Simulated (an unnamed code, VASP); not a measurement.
# Cross-check of H4IN between VASP and the unnamed code, part 2 of 2

Aim: how closely do two programs agree when they are given the same cell, functional and k mesh? Of the first pair: The structure shown is the start of the unnamed-code relaxation below; VASP solves that cell, so the two are compared at the walk's first step.

VASP 6.6.1 and the unnamed code.

So far. Step 3 (VASP: single point, HSE06, start cell, pair 1): The run ends at a pressure of -0.60 GPa, with forces up to 0.60 eV/Å.

**4. Comparison**

Known differences besides the potentials themselves: exact exchange at q = 0 is treated differently, which shows on coarse meshes; VASP keeps PBE cores, the unnamed code makes them for the functional; fixed occupations in the unnamed code, narrow Gaussian smearing in VASP; the data sets hold 52 valence electrons in the unnamed code (on its PAW soft_1 files) and 32 in VASP; the cutoff is 420 eV in the unnamed code and 520 eV in VASP; VASP takes a coarser grid for exact exchange (PRECFOCK = Fast). Total energies have different zeros and are not compared.

Forces on 7 of the 12 atoms, those with the largest forces and the largest differences (eV/Å; atoms numbered as in POSCAR):

| atom | unnamed code x, y, z | VASP x, y, z |
| --- | --- | --- |
| H1 | 0.496, 0.000, -0.343 | 0.496, 0.000, -0.342 |
| H2 | -0.496, 0.000, -0.343 | -0.496, 0.000, -0.342 |
| H3 | 0.496, 0.000, 0.343 | 0.496, 0.000, 0.342 |
| H4 | -0.496, 0.000, 0.343 | -0.496, 0.000, 0.342 |
| H5 | 0.000, 0.496, 0.343 | 0.000, 0.496, 0.342 |
| H6 | 0.000, -0.496, 0.343 | 0.000, -0.496, 0.342 |
| H7 | 0.000, 0.496, -0.343 | 0.000, 0.496, -0.342 |

The forces differ by 0.7 meV/Å r.m.s., which is 0.2 % of the r.m.s. force of 0.285 eV/Å (both taken over all components).

**5. The unnamed code: relaxation, HSE06**

This run makes the geometry at which the two programs are then compared. The cell compared in this pair holds 180.47 Å³, against 162.72 Å³ for the pair before.

The structure compared here is the end of the unnamed-code relaxation.

This is the run of step 2 again, met here at its other cell.

**6. VASP: single point, HSE06, relaxed cell, pair 2**

The same cell, functional and mesh now go to VASP, with its own data sets.

The run reads the wave functions of an earlier VASP run, which isn't shown here.

INCAR reads:

```
SYSTEM = H4IN
PREC = Accurate
ENCUT = 520
EDIFF = 1E-06
NELM = 100
ISMEAR = 0
SIGMA = 0.01
LREAL = .FALSE.
ALGO = Normal
LHFCALC = .TRUE.
AEXX = 0.25
GGA = PE
HFSCREEN = 0.208
LASPH = .TRUE.
NBANDS = 28
PRECFOCK = Fast
LORBIT = 11
LWAVE = .FALSE.
LCHARG = .FALSE.
KPAR = 8
NCORE = 2
ISIF = 2
```

POSCAR reads:

```
H4IN
1.0
    6.2418357443      0.0000000000      0.0000000000
    0.0000000000      6.2418357443      0.0000000000
    0.0000000000      0.0000000000      4.6322341345
H I N
8 2 2
Direct
    0.3644759761      0.5000000000      0.1277282665
    0.6355240239      0.5000000000      0.1277282665
    0.8644759761      0.0000000000      0.8722717335
    0.1355240239      0.0000000000      0.8722717335
    0.5000000000      0.3644759761      0.8722717335
    0.5000000000      0.6355240239      0.8722717335
    0.0000000000      0.8644759761      0.1277282665
    0.0000000000      0.1355240239      0.1277282665
    0.0000000000      0.5000000000      0.4053579535
    0.5000000000      0.0000000000      0.5946420465
    0.5000000000      0.5000000000      0.0000000000
    0.0000000000      0.0000000000      0.0000000000
```

KPOINTS reads:

```
Automatic mesh
0
Gamma
4 4 4
0 0 0
```

The projector-augmented-wave data sets are H, I and N (PBE family, release 64).

Started as:

```
mpirun -np 16 vasp_std
```

Numbers of over 12 decimals in the logs are rounded to 6 here.

The log of the run:

```text
[... set-up lines as in an earlier step ...]
 entering main loop
       N       E                     dE             d eps       ncg     rms          rms(c)
DAV:   1    -0.619319064062E+02   -0.61932E+02   -0.85352E-01  1204   0.562E+00    0.518E+00
DAV:   2    -0.619390527992E+02   -0.71464E-02   -0.33357E-02  1384   0.830E-01    0.309E+00
DAV:   3    -0.619376480796E+02    0.14047E-02   -0.12176E-03  1240   0.213E-01    0.183E+00
DAV:   4    -0.619370666345E+02    0.58145E-03   -0.24077E-04  1228   0.815E-02    0.108E+00
[...]
DAV:   8    -0.619367754136E+02    0.63040E-05   -0.35207E-06  1268   0.966E-03    0.122E-01
DAV:   9    -0.619367739695E+02    0.14441E-05   -0.11989E-06  1020   0.611E-03    0.708E-02
DAV:  10    -0.619367738280E+02    0.14152E-06   -0.64244E-07   816   0.445E-03
   1 F= -.61936774E+02 E0= -.61936774E+02  d E =-.598975E-58
```

OUTCAR, selected parts (step 6):

```text
  Total       -0.1071400     -0.1071400     -0.1124934      0.0000000     -0.0000000      0.0000000
  in kB       -0.9511453     -0.9511453     -0.9986712      0.0000000     -0.0000000      0.0000000
  external PRESSURE =      -0.9669873 kB  Pullay stress =       0.0000000 kB

 POSITION                                       TOTAL-FORCE (eV/Angst)
 -----------------------------------------------------------------------------------
      2.27500      3.12092      0.59167        -0.004340      0.000000      0.002835
      3.96684      3.12092      0.59167         0.004340      0.000000      0.002835
      5.39592      0.00000      4.04057        -0.004340      0.000000     -0.002835
      0.84592      0.00000      4.04057         0.004340     -0.000000     -0.002835
      3.12092      2.27500      4.04057        -0.000000     -0.004340     -0.002835
      3.12092      3.96684      4.04057        -0.000000      0.004340     -0.002835
      0.00000      5.39592      0.59167         0.000000     -0.004340      0.002835
      0.00000      0.84592      0.59167        -0.000000      0.004340      0.002835
      0.00000      3.12092      1.87771        -0.000000      0.000000      0.000007
      3.12092      0.00000      2.75452         0.000000      0.000000     -0.000007
      3.12092      3.12092      0.00000        -0.000000      0.000000      0.000000
      0.00000      0.00000      0.00000        -0.000000     -0.000000      0.000000
 -----------------------------------------------------------------------------------
    total drift:                               -0.000000     -0.000000      0.000000

  FREE ENERGIE OF THE ION-ELECTRON SYSTEM (eV)
  ---------------------------------------------------
  free  energy   TOTEN  =       -61.9367738280 eV

  energy  without entropy=      -61.9367738280  energy(sigma->0) =      -61.93677383

[... 1 part as in an earlier step ...]

[... 2 further parts left out ...]
[key lines of the parts left out:]
E-fermi :  -0.6312
```

The run ends at a pressure of -0.10 GPa, with forces up to 0.0052 eV/Å.

**7. Comparison**

What differs besides the data sets and the points named for the pairs above, as far as they apply: the data sets hold 52 valence electrons in the unnamed code (on its PAW soft_1 files) and 32 in VASP. Total energies have different zeros and are not compared.

Both answers:

| quantity | unnamed code | VASP | difference |
| --- | --- | --- | --- |
| pressure (GPa) | 0.00 | -0.10 | +0.10 |
| gap on the k mesh (eV) | 4.772 | 4.767 | +0.005 |

The largest component of a force difference here is 4 meV/Å. A gap on the mesh is an upper bound, since the band edges may lie between its points.

**8. What came out**

```
r.m.s. force difference (single point, HSE06, start cell, pair 1)           : 0.23 % of the r.m.s. force
difference in gap on the k mesh (single point, HSE06, relaxed cell, pair 2) : 0.0050 eV
```

The r.m.s. force difference is 0.23 % of the r.m.s. force (single point, HSE06, start cell, pair 1), within the 3 % picked in this series as the mark of a large difference. The data sets hold unlike numbers of valence electrons (52 in the unnamed code and 32 in VASP), so part of the differences may come from the potentials. How closely two codes agree says nothing of how well the functional describes the real material.

[Lines on the potential files, build, host, timing and source positions are cut from VASP's logs without a mark.]

[Logs are printed without paths, hosts, clocks, repeated set-up lines and the standing remarks that a program may print on its own settings, such as how far it seeks lower states.]

[Hosts, paths, dates, database ids (printed as entryN), source tags and the programs' standing remarks are cut or masked in the printed files.]

[VASP runs that did not converge can be left out without a line of their own.]
